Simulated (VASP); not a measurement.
# Ta2O5 (P1) in VASP: notebook, part 2 of 2

VASP 6.6.1. Earlier steps stand in the parts before.

**3. Single point, PBEsol (the part above a cut slid along it)**

File INCAR:

```
SYSTEM = Ta2O5
PREC = Accurate
ENCUT = 520
EDIFF = 1E-6
ISMEAR = 0
SIGMA = 0.05
LREAL = .False.
LASPH = .True.
NELM = 60
ALGO = Normal
ISIF = 2
LWAVE = .False.
LCHARG = .False.
GGA = PS
NBANDS = 65
```

File KPOINTS:

```
regular mesh
0
Gamma
  7 7 3
  0 0 0
```

File POSCAR:

```
Ta2O5
1.0
   -2.9621467470      2.5380406705     -0.0166874688
   -2.9621467470     -2.5380406705     -0.0166874688
   -1.4078986999      0.0000000000     10.1968011920
Ta O
4 10
Direct
    0.6715741677      0.7518196026      0.7300670708
    0.3382241677      0.4184696026      0.2300670708
    0.1922693274      0.2725147623      0.9378329292
   -0.1410806726     -0.0608352377      0.4378329292
    0.3893516439     -0.2016170502      0.9096916382
    0.0560016439      0.4650329498      0.4096916382
    0.2161847177      0.3455092581      0.0621071486
    0.5495347177      0.6788592581      0.5621071486
    0.6996467462      0.2444421838      0.8339500000
    0.3662967462     -0.0889078162      0.3339500000
   -0.0681203281      0.0612042123      0.6057928514
    0.5985296719      0.7278542123      0.1057928514
    0.1457059802      0.5547372861      0.7582083618
    0.8123559802      0.2213872861      0.2582083618
```

Potentials or basis: VASP PAW PBE potentials, release 64 (Ta_pv, O).

The run is started by

```
cat potpaw_PBE.64/Ta_pv/POTCAR potpaw_PBE.64/O/POTCAR > POTCAR
mpirun -np 1 vasp_std > vasp.out
```

OUTCAR:

```text
SYSTEM = Ta2O5
   PREC = Accurate
   ENCUT = 520
   EDIFF = 1E-6
   ISMEAR = 0
   LREAL = .False.
   LASPH = .True.
   NELM = 60
   ISIF = 2
   GGA = PS

 ion  position               nearest neighbor table
   1  0.672  0.752  0.730-   8 1.90  13 1.93  11 1.98   5 2.06   9 2.15  13 2.28   9 2.31   4 3.07
                             3 3.32   3 3.33   3 3.33
   2  0.338  0.418  0.230-   7 1.90  14 1.93  12 1.98   6 2.06  10 2.15  14 2.28  10 2.31   3 3.24
                             4 3.32   4 3.33   4 3.33
   3  0.192  0.273  0.938-   7 1.35   5 1.93  13 2.06   9 2.15   5 2.28   9 2.31   2 3.24   1 3.32
[... 1872 lines left out ...]
  volume of cell :      153.44
      direct lattice vectors                 reciprocal lattice vectors
    -2.962146747  2.538040671 -0.016687469    -0.168665304  0.197002359 -0.023288055
    -2.962146747 -2.538040671 -0.016687469    -0.168665304 -0.197002359 -0.023288055
    -1.407898700  0.000000000 10.196801192    -0.000552055  0.000000000  0.097993748

 POSITION                                       TOTAL-FORCE (eV/Angst)
 -----------------------------------------------------------------------------------
     -5.24416     -0.20367      7.42060        -0.049702      0.061067     -0.002313
     -2.56535     -0.20367      2.33332        -4.793497     -0.117616      2.727193
     -2.69713     -0.20367      9.55514        22.692229      6.283779    -65.347187
     -5.94261     -0.20367      4.43449         0.033252     -0.050247      0.136122
     -4.79900     -1.03814      9.25612         1.093592     -0.373038     -0.393054
     -2.12019     -1.03814      4.16885        -0.050073      0.250614     -0.123986
     -1.75126     -0.32823      0.62392       -20.242264     -6.047812     60.443224
     -4.43007     -0.32823      5.71120         0.131792      0.043119     -0.221431
     -3.97065      1.15533      8.48787         0.347403      0.153297      1.141035
     -4.25398     -1.38271      3.38391         0.187129      0.014896      0.269643
     -3.79456      2.20981      6.16058        -0.131369     -0.147177     -0.002025
     -4.07789     -0.32823      1.05661         1.345638      0.588209      2.619739
     -3.14230     -1.03814      7.71961        -0.466099     -1.010575     -1.016770
     -3.42563      1.49990      2.61565        -0.098030      0.351483     -0.230191
 -----------------------------------------------------------------------------------
    total drift:                               -0.001082     -0.000877      0.000539

  FREE ENERGIE OF THE ION-ELECTRON SYSTEM (eV)
  ---------------------------------------------------
  free  energy   TOTEN  =      -124.4422898131 eV

  energy  without entropy=     -124.4422898131  energy(sigma->0) =     -124.44228981
```

OSZICAR:

```text
N       E                     dE             d eps       ncg     rms          rms(c)
DAV:   1     0.102467245873E+04    0.10247E+04   -0.59265E+04  9636   0.166E+03
DAV:   2    -0.637428179763E+02   -0.10884E+04   -0.10487E+04 11420   0.472E+02
DAV:   3    -0.151260142312E+03   -0.87517E+02   -0.86870E+02 10544   0.136E+02
DAV:   4    -0.153071619462E+03   -0.18115E+01   -0.18033E+01 12112   0.199E+01
DAV:   5    -0.153101813679E+03   -0.30194E-01   -0.30167E-01 11400   0.244E+00    0.711E+01
DAV:   6    -0.125903103070E+03    0.27199E+02   -0.14960E+02 11220   0.543E+01    0.289E+01
DAV:   7    -0.125259363122E+03    0.64374E+00   -0.20279E+01 10912   0.184E+01    0.185E+01
DAV:   8    -0.124669435342E+03    0.58993E+00   -0.57146E+00 12359   0.122E+01    0.424E+00
DAV:   9    -0.124447641796E+03    0.22179E+00   -0.16245E+00 12248   0.433E+00    0.110E+00
DAV:  10    -0.124442283738E+03    0.53581E-02   -0.63688E-02 11203   0.124E+00    0.595E-01
DAV:  11    -0.124442883747E+03   -0.60001E-03   -0.21946E-02 12368   0.691E-01    0.245E-01
DAV:  12    -0.124442275270E+03    0.60848E-03   -0.36900E-03 11901   0.293E-01    0.755E-02
DAV:  13    -0.124442283566E+03   -0.82957E-05   -0.60882E-04 11608   0.111E-01    0.275E-02
DAV:  14    -0.124442286397E+03   -0.28314E-05   -0.56267E-05 11928   0.378E-02    0.164E-02
DAV:  15    -0.124442289105E+03   -0.27081E-05   -0.15577E-05 12440   0.184E-02    0.584E-03
DAV:  16    -0.124442289813E+03   -0.70777E-06   -0.21473E-06  8903   0.782E-03
   1 F= -.12444229E+03 E0= -.12444229E+03  d E =-.945938E-14
```

Wall time 20 min (1 thread of Oxide Virtual Turin-like, shared host); peak memory 0.56 GiB.

Results:

```
Free energy            : -124.4423 eV
Pressure               : 35.5 GPa
Largest force          : 69.460 eV/Å
Band gap on the k mesh : 1.16 eV (least direct gap 1.21 eV)
```

Forces in eV/Å, atoms in the order of the input:
```
Ta   -0.050   0.061  -0.002
Ta   -4.793  -0.118   2.727
Ta   22.692   6.284 -65.347
Ta    0.033  -0.050   0.136
O     1.094  -0.373  -0.393
O    -0.050   0.251  -0.124
O   -20.242  -6.048  60.443
O     0.132   0.043  -0.221
O     0.347   0.153   1.141
O     0.187   0.015   0.270
O    -0.131  -0.147  -0.002
O     1.346   0.588   2.620
O    -0.466  -1.011  -1.017
O    -0.098   0.351  -0.230
```

Levels at points of the mesh, in eV from the valence-band top:
```csv
k point,band 50,band 51,band 52,band 53,band 54,band 55
"(0.00, 0.00, 0.00)",-1.07,-0.95,-0.21,2.06,2.64,3.03
```

Caveat: the cell differs from its parent crystal (the part above a cut slid along it); atoms lie so close that the PAW spheres overlap strongly, which falsifies energies and pressures; the stress differs along the axes, from 0 to 96 GPa; the PAW data sets were made with another functional, which shifts forces and pressure a little; spin-orbit coupling is left out, which moves the levels of the heavy elements.
